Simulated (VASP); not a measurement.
# LuCrO3 (Pnma) in VASP: single point with BLYP

Aim: the single point of LuCrO3 with BLYP.

Program: VASP 6.6.1. These are calculated values, not measurements. Logs are shortened: lines on timing, memory, paths and dates and some standing lists are left out, and cuts for length are marked.

**1. The cell of the first run**

It takes space group Pnma (No. 62, orthorhombic). Conventional cell: a = 5.578 Å, b = 7.635 Å, c = 5.257 Å, α = 90.00°, β = 90.00°, γ = 90.00°. Lu (site symmetry m) has 8 O at 2.20 to 2.72 Å within 2.9 Å. Within 2.7 Å of Cr (site symmetry -1) lie 6 O at 2.01 to 2.03 Å. O (site symmetry m) has 2 Cr at 2.03 Å and 4 Lu at 2.20 to 3.52 Å and 12 O at 2.80 to 3.43 Å within 3.6 Å. O (site symmetry 1) has 2 Cr at 2.01 to 2.02 Å and 3 Lu at 2.26 to 2.72 Å and 10 O at 2.80 to 3.12 Å within 3.2 Å.

**2. Single point, BLYP, collinear spin, antiferromagnetic start**

Input file INCAR:

```
PREC = Accurate
ENCUT = 520
EDIFF = 1E-6
ISMEAR = 0
SIGMA = 0.02
LREAL = Auto
LASPH = T
NELM = 150
ALGO = Normal
ISIF = 2
LWAVE = F
LCHARG = F
ISPIN = 2
MAGMOM = 0 0 0 0 3 3 -3 -3 0 0 0 0 0 0 0 0 0 0 0 0
LORBIT = 11
LMAXMIX = 4
GGA = B5
ALDAX = 1.0
AGGAX = 1.0
AGGAC = 1.0
ALDAC = 0.0
NBANDS = 130
KPAR = 4
```

Input file KPOINTS:

```
regular mesh
0
Gamma
  4 4 4
```

Input file POSCAR:

```
LuCrO3
1.0
    5.5784242050      0.0000000000      0.0000000142
    0.0000000000      7.6354688955      0.0000000000
    0.0000000133      0.0000000000      5.2574723511
Lu Cr O
4 4 12
Direct
    0.9299109559      0.7500000000      0.0208778173
    0.4299109359      0.7500000000      0.4791221824
    0.5700890641      0.2500000000      0.5208778176
    0.0700890441      0.2500000000      0.9791221827
    0.5000000000      0.0000000000      0.0000000000
    0.5000000000      0.5000000000      0.0000000000
    0.0000000000      0.0000000000      0.5000000000
    0.0000000000      0.5000000000      0.5000000000
    0.4535813094      0.2500000000      0.1212067995
    0.1964383600      0.5608139759      0.1912693307
    0.1964383600      0.9391860241      0.1912693307
    0.6964383593      0.5608139785      0.3087306693
    0.6964383593      0.9391860215      0.3087306693
    0.9535813156      0.2500000000      0.3787932013
    0.0464186844      0.7500000000      0.6212067987
    0.3035616407      0.0608139785      0.6912693307
    0.3035616407      0.4391860215      0.6912693307
    0.8035616400      0.0608139759      0.8087306693
    0.8035616400      0.4391860241      0.8087306693
    0.5464186906      0.7500000000      0.8787932005
```

Potentials or basis: VASP PAW PBE potentials, release 64 (Lu, Cr_pv, O).

Started as:

```
$ cat potpaw_PBE.64/Lu/POTCAR potpaw_PBE.64/Cr_pv/POTCAR potpaw_PBE.64/O/POTCAR > POTCAR
$ mpirun -np 4 vasp_std > vasp.out
```

OUTCAR:

```text
PREC = Accurate
   ENCUT = 520
   EDIFF = 1E-6
   ISMEAR = 0
   LREAL = Auto
   LASPH = T
   NELM = 150
   ISIF = 2
   ISPIN = 2
   LORBIT = 11
   GGA = B5

 ion  position               nearest neighbor table
   1  0.930  0.750  0.021-  15 2.20  11 2.26  10 2.26  20 2.27  12 2.46  13 2.46  19 2.72  18 2.72
                             5 3.07   6 3.07   7 3.18   8 3.18   7 3.36   8 3.36   2 3.69   2 3.69
   2  0.430  0.750  0.479-  20 2.20  13 2.26  12 2.26  15 2.27  10 2.46  11 2.46  17 2.72  16 2.72
                             7 3.07   8 3.07   5 3.18   6 3.18   5 3.36   6 3.36   1 3.69   1 3.69
   3  0.570  0.250  0.521-   9 2.20  16 2.26  17 2.26  14 2.27  18 2.46  19 2.46  13 2.72  12 2.72
                             7 3.07   8 3.07   5 3.18   6 3.18   5 3.36   6 3.36   4 3.69   4 3.69
   4  0.070  0.250  0.979-  14 2.20  18 2.26  19 2.26   9 2.27  16 2.46  17 2.46  11 2.72  10 2.72
                             5 3.07   6 3.07   7 3.18   8 3.18   7 3.36   8 3.36   3 3.69   3 3.69
   5  0.500  0.000  0.000-  13 2.01  16 2.01  11 2.02  18 2.02   9 2.03  20 2.03   1 3.07   4 3.07
                             3 3.18   2 3.18   3 3.36   2 3.36
   6  0.500  0.500  0.000-  12 2.01  17 2.01  10 2.02  19 2.02   9 2.03  20 2.03   1 3.07   4 3.07
                             3 3.18   2 3.18   3 3.36   2 3.36
   7  0.000  0.000  0.500-  11 2.01  18 2.01  16 2.02  13 2.02  14 2.03  15 2.03   2 3.07   3 3.07
                             1 3.18   4 3.18   1 3.36   4 3.36
   8  0.000  0.500  0.500-  10 2.01  19 2.01  17 2.02  12 2.02  14 2.03  15 2.03   2 3.07   3 3.07
                             1 3.18   4 3.18   1 3.36   4 3.36
   9  0.454  0.250  0.121-   5 2.03   6 2.03   3 2.20   4 2.27
  10  0.196  0.561  0.191-   8 2.01   6 2.02   1 2.26   2 2.46   4 2.72
  11  0.196  0.939  0.191-   7 2.01   5 2.02   1 2.26   2 2.46   4 2.72
  12  0.696  0.561  0.309-   6 2.01   8 2.02   2 2.26   1 2.46   3 2.72
  13  0.696  0.939  0.309-   5 2.01   7 2.02   2 2.26   1 2.46   3 2.72
  14  0.954  0.250  0.379-   7 2.03   8 2.03   4 2.20   3 2.27
  15  0.046  0.750  0.621-   7 2.03   8 2.03   1 2.20   2 2.27
  16  0.304  0.061  0.691-   5 2.01   7 2.02   3 2.26   4 2.46   2 2.72
  17  0.304  0.439  0.691-   6 2.01   8 2.02   3 2.26   4 2.46   2 2.72
  18  0.804  0.061  0.809-   7 2.01   5 2.02   4 2.26   3 2.46   1 2.72
  19  0.804  0.439  0.809-   8 2.01   6 2.02   4 2.26   3 2.46   1 2.72
  20  0.546  0.750  0.879-   5 2.03   6 2.03   2 2.20   1 2.27

  LATTYP: Found a simple orthorhombic cell.
 ALAT       =     5.2574723511
 B/A-ratio  =     1.0610467982
 C/A-ratio  =     1.4523079506

  Lattice vectors:

 A1 = (   0.0000000133,   0.0000000000,   5.2574723511)
 A2 = (   5.5784242050,   0.0000000000,   0.0000000142)
 A3 = (   0.0000000000,   7.6354688955,   0.0000000000)

Analysis of symmetry for initial positions (statically):
=====================================================================
 Subroutine PRICEL returns:
 Original cell was already a primitive cell.

 Routine SETGRP: Setting up the symmetry group for a
 simple orthorhombic supercell.

 Subroutine GETGRP returns: Found  8 space group operations
 (whereof  2 operations were pure point group operations)
 out of a pool of  8 trial point group operations.

The static configuration has the point symmetry S_2 .
 The point group associated with its full space group is D_2h.

Analysis of symmetry for dynamics (positions and initial velocities):
=====================================================================
 Subroutine PRICEL returns:
 Original cell was already a primitive cell.

 Routine SETGRP: Setting up the symmetry group for a
 simple orthorhombic supercell.

 Subroutine GETGRP returns: Found  8 space group operations
 (whereof  2 operations were pure point group operations)
 out of a pool of  8 trial point group operations.

The dynamic configuration has the point symmetry S_2 .
 The point group associated with its full space group is D_2h.

Analysis of structural, dynamic, and magnetic symmetry:
=====================================================================
 Subroutine PRICEL returns:
 Original cell was already a primitive cell.

 Routine SETGRP: Setting up the symmetry group for a
 simple orthorhombic supercell.

 Subroutine GETGRP returns: Found  8 space group operations
 (whereof  2 operations were pure point group operations)
 out of a pool of  8 trial point group operations.

The overall configuration has the point symmetry S_2 .
 The point group associated with its full space group is D_2h.

 Subroutine INISYM returns: Found  8 space group operations
 (whereof  2 operations are pure point group operations),
 and found     1 'primitive' translations

----------------------------------------------------------------------------------------

                                     Primitive cell

  volume of cell :     223.9362

  direct lattice vectors                    reciprocal lattice vectors
     5.578424205  0.000000000  0.000000014     0.179262093  0.000000000 -0.000000000
     0.000000000  7.635468895  0.000000000     0.000000000  0.130967726  0.000000000
     0.000000013  0.000000000  5.257472351    -0.000000000  0.000000000  0.190205470

  length of vectors
     5.578424205  7.635468895  5.257472351     0.179262093  0.130967726  0.190205470

  position of ions in fractional coordinates (direct lattice)
     0.929910956  0.750000000  0.020877817
     0.429910936  0.750000000  0.479122182
     0.570089064  0.250000000  0.520877818
     0.070089044  0.250000000  0.979122183
     0.500000000  0.000000000  0.000000000
     0.500000000  0.500000000  0.000000000
[... 12 lines left out ...]
     0.803561640  0.439186024  0.808730669
     0.546418691  0.750000000  0.878793200

  ion indices of the primitive-cell ions
   primitive index   ion index
                 1           1
                 2           2
                 3           3
                 4           4
                 5           5
                 6           6
[... 12 lines left out ...]
                19          19
                20          20

----------------------------------------------------------------------------------------

 KPOINTS: regular mesh

Automatic generation of k-mesh.
 Grid dimensions read from file:
 generate k-points for:    4    4    4

 Generating k-lattice:

  Cartesian coordinates                     Fractional coordinates (reciprocal lattice)
     0.044815523  0.000000000 -0.000000000     0.250000000  0.000000000  0.000000000
     0.000000000  0.032741932  0.000000000     0.000000000  0.250000000  0.000000000
    -0.000000000  0.000000000  0.047551368     0.000000000  0.000000000  0.250000000

  Length of vectors
     0.044815523  0.032741932  0.047551368

  Shift w.r.t. Gamma in fractional coordinates (k-lattice)
     0.000000000  0.000000000  0.000000000

 Subroutine IBZKPT returns following result:
 ===========================================

 Found     27 irreducible k-points:

 Following reciprocal coordinates:
            Coordinates               Weight
  0.000000  0.000000  0.000000      1.000000
  0.250000  0.000000  0.000000      2.000000
  0.500000  0.000000  0.000000      1.000000
  0.000000  0.250000  0.000000      2.000000
  0.250000  0.250000  0.000000      4.000000
  0.500000  0.250000  0.000000      2.000000
[... 16 lines left out ...]
  0.250000  0.250000  0.500000      4.000000
  0.500000  0.250000  0.500000      2.000000
 [... further k-points ...]
   k-points           NKPTS =     27   k-points in BZ     NKDIM =     27   number of bands    NBANDS=    130
   number of dos      NEDOS =    301   number of ions     NIONS =     20
   total plane-waves  NPLWV = 100800
   dimension x,y,z NGX =    42 NGY =   60 NGZ =   40
   dimension x,y,z NGXF=    84 NGYF=  120 NGZF=   80
   ions per type =               4   4  12
   NGX,Y,Z   is equivalent  to a cutoff of  12.52, 13.06, 12.65 a.u.
   NGXF,Y,Z  is equivalent  to a cutoff of  25.03, 26.13, 25.30 a.u.
 SYSTEM =  unknown system
   PREC   = accura    normal or accurate (medium, high low for compatibility)
   ISTART =      0    job   : 0-new  1-cont  2-samecut
   ICHARG =      2    charge: 1-file 2-atom 10-const
   ISPIN  =      2    spin polarized calculation?
   LNONCOLLINEAR =      F non collinear calculations
   LSORBIT =      F    spin-orbit coupling
   LASPH  =      T    aspherical Exc in radial PAW
   ENCUT  =  520.0 eV  38.22 Ry    6.18 a.u.  10.37 14.20  9.78*2*pi/ulx,y,z
   NELM   =    150;   NELMIN=  2; NELMDL= -5     # of ELM steps
   EDIFF  = 0.1E-05   stopping-criterion for ELM
   LREAL  =      T    real-space projection
   EDIFFG = 0.1E-04   stopping-criterion for IOM
   NSW    =      0    number of steps for IOM
   IBRION =     -1    ionic relax: 0-MD 1-quasi-New 2-CG
   NFREE  =      0    steps in history (QN), initial steepest desc. (CG)
   ISIF   =      2    stress and relaxation
   ISYM   =      2    0-nonsym 1-usesym 2-fastsym
   POTIM  = 0.5000    time-step for ionic-motion
   TEBEG  =    0.0;   TEEND  =   0.0 temperature during run
   PSTRESS=    0.0 pullay stress
   NELECT =     220.0000    total number of electrons
   NUPDOWN=      -1.0000    fix difference up-down
   EMIN   =  10.00;   EMAX   =-10.00  energy-range for DOS
   EFERMI =   0.00;   METHOD = LEGACY
   ISMEAR =     0;   SIGMA  =   0.02  broadening in eV -4-tet -1-fermi 0-gaus
   EFERMI_NEDOS =   21; number of points for ismear=-14 and -15
   IALGO  =     38    algorithm
   IMIX   =      4    mixing-type and parameters
     AMIX     =   0.40;   BMIX     =  1.00
     AMIX_MAG =   1.60;   BMIX_MAG =  1.00
  volume/ion in A,a.u.               =      11.20        75.56
  Fermi-wavevector in a.u.,A,eV,Ry     =   1.627450  3.075434 36.036300  2.648593
  Thomas-Fermi vector in A             =   2.720243
   LORBIT       =     11    0 simple, 1 ext, 2 COOP (PROOUT), +10 PAW based schemes
   GGA     = B5    functional components
   LHFCALC =     F    Hartree Fock is set to
   AEXX    =    0.0000 exact exchange contribution
   IVDW    =     0    specifies the selected vdW correction
   LEPSILON=     F    determine dielectric tensor
   LRPA    =     F    only Hartree local field effects (RPA)
 spin polarized calculation
 Gauss-broadening in eV      SIGMA  =   0.02
  energy-cutoff  :      520.00
  volume of cell :      223.94
 maximum number of plane-waves:      6068
 NGX is ok and might be reduce to    42
   NGX = 21   NGY = 29   NGZ = 19

 number of electron     220.0000072 magnetization       0.0000000

 Free energy of the ion-electron system (eV)
  ---------------------------------------------------
  ext. energy  EPLUGINS =         0.00000000
  ---------------------------------------------------
  free energy    TOTEN  =      -162.54170032 eV

  energy without entropy =     -162.54170032  energy(sigma->0) =     -162.54170032

 E-fermi :   5.3555     XC(G=0): -11.5790

 val. band max:        5.2320603388   @ k =   0.0000   0.0000   0.5000
 cond. band min:       6.6649814224   @ k =   0.0000   0.0000   0.0000
 fundamental gap:      1.4329210836
 Fermi energy:         5.3555006953

 spin component 1

 k-point     1 :       0.0000    0.0000    0.0000
  band No.  band energies     occupation
      1     -49.7498      1.00000
      2     -49.7478      1.00000
      3     -49.7428      1.00000
      4     -49.7408      1.00000
      5     -38.8880      1.00000
      6     -38.8810      1.00000
[... 114 lines left out ...]
    121       8.4665      0.00000
    122       9.2304      0.00000

 k-point     2 :       0.2500    0.0000    0.0000
  band No.  band energies     occupation
      1     -49.7488      1.00000
      2     -49.7467      1.00000
      3     -49.7438      1.00000
      4     -49.7418      1.00000
      5     -38.8881      1.00000
      6     -38.8810      1.00000
[... 2749 lines left out ...]
      6     -38.8820      1.00000
[... 114 lines left out ...]
    121       8.6118      0.00000
    122       8.7896      0.00000

 [... further k-points ...]

 spin component 2

 k-point     1 :       0.0000    0.0000    0.0000
  band No.  band energies     occupation
      1     -49.7498      1.00000
      2     -49.7478      1.00000
      3     -49.7428      1.00000
      4     -49.7408      1.00000
      5     -38.8881      1.00000
      6     -38.8810      1.00000
[... 114 lines left out ...]
    121       8.4665      0.00000
    122       9.2304      0.00000

 k-point     2 :       0.2500    0.0000    0.0000
  band No.  band energies     occupation
      1     -49.7488      1.00000
      2     -49.7467      1.00000
      3     -49.7438      1.00000
      4     -49.7418      1.00000
      5     -38.8881      1.00000
      6     -38.8810      1.00000
[... 2364 lines left out ...]
    121       8.3938      0.00000
    122       8.8063      0.00000

 k-point    21 :       0.5000    0.0000    0.5000
  band No.  band energies     occupation
      1     -49.7467      1.00000
      2     -49.7460      1.00000
      3     -49.7446      1.00000
      4     -49.7439      1.00000
      5     -38.8882      1.00000
      6     -38.8810      1.00000
      7     -38.8608      1.00000
```

Wall time 11 min (4 MPI ranks of Intel Xeon 6975P-C (Granite Rapids), shared host); peak memory 1.1 GiB.

What came out:

| Item | Value |
| --- | --- |
| Free energy | -162.5417 eV |
| Pressure | 1.0 GPa |
| Largest force | 0.052 eV/Å |
| Band gap on the k mesh | 1.43 eV (least direct gap 1.49 eV) |
| Net moment | 0.00 μB per cell |
| Site moments | Lu +0.00, -0.00 (each value once); Cr +2.67, -2.67 (each value once); O +0.02, -0.00, +0.00, -0.02 (each value once) μB |
| Valence electrons inside the program's atomic spheres | Lu 23.24; Cr 10.64; O 5.07, 5.04 (each value once) |

Forces in eV/Å, atoms in the order of the input:
```
Lu  -0.016  0.000  0.020
Lu  -0.016  0.000 -0.020
Lu   0.016  0.000  0.020
Lu   0.016  0.000 -0.020
Cr   0.000  0.000  0.000
Cr   0.000  0.000  0.000
Cr   0.000  0.000  0.000
Cr   0.000  0.000  0.000
O    0.027  0.000 -0.045
O    0.023 -0.031  0.002
O    0.023  0.031  0.002
O    0.023 -0.031 -0.002
O    0.023  0.031 -0.002
O    0.027  0.000  0.045
O   -0.027  0.000 -0.045
O   -0.023 -0.031  0.002
O   -0.023  0.031  0.002
O   -0.023 -0.031 -0.002
O   -0.023  0.031 -0.002
O   -0.027  0.000  0.045
```

Stress tensor (GPa, compression positive):
```
1.12 0.00 0.00
0.00 0.74 0.00
0.00 0.00 1.07
```

Caveat: the PAW data sets were made with another functional, which shifts forces and pressure a little; spin-orbit coupling is left out, which moves the levels of the heavy elements. A k mesh can miss the band edges.
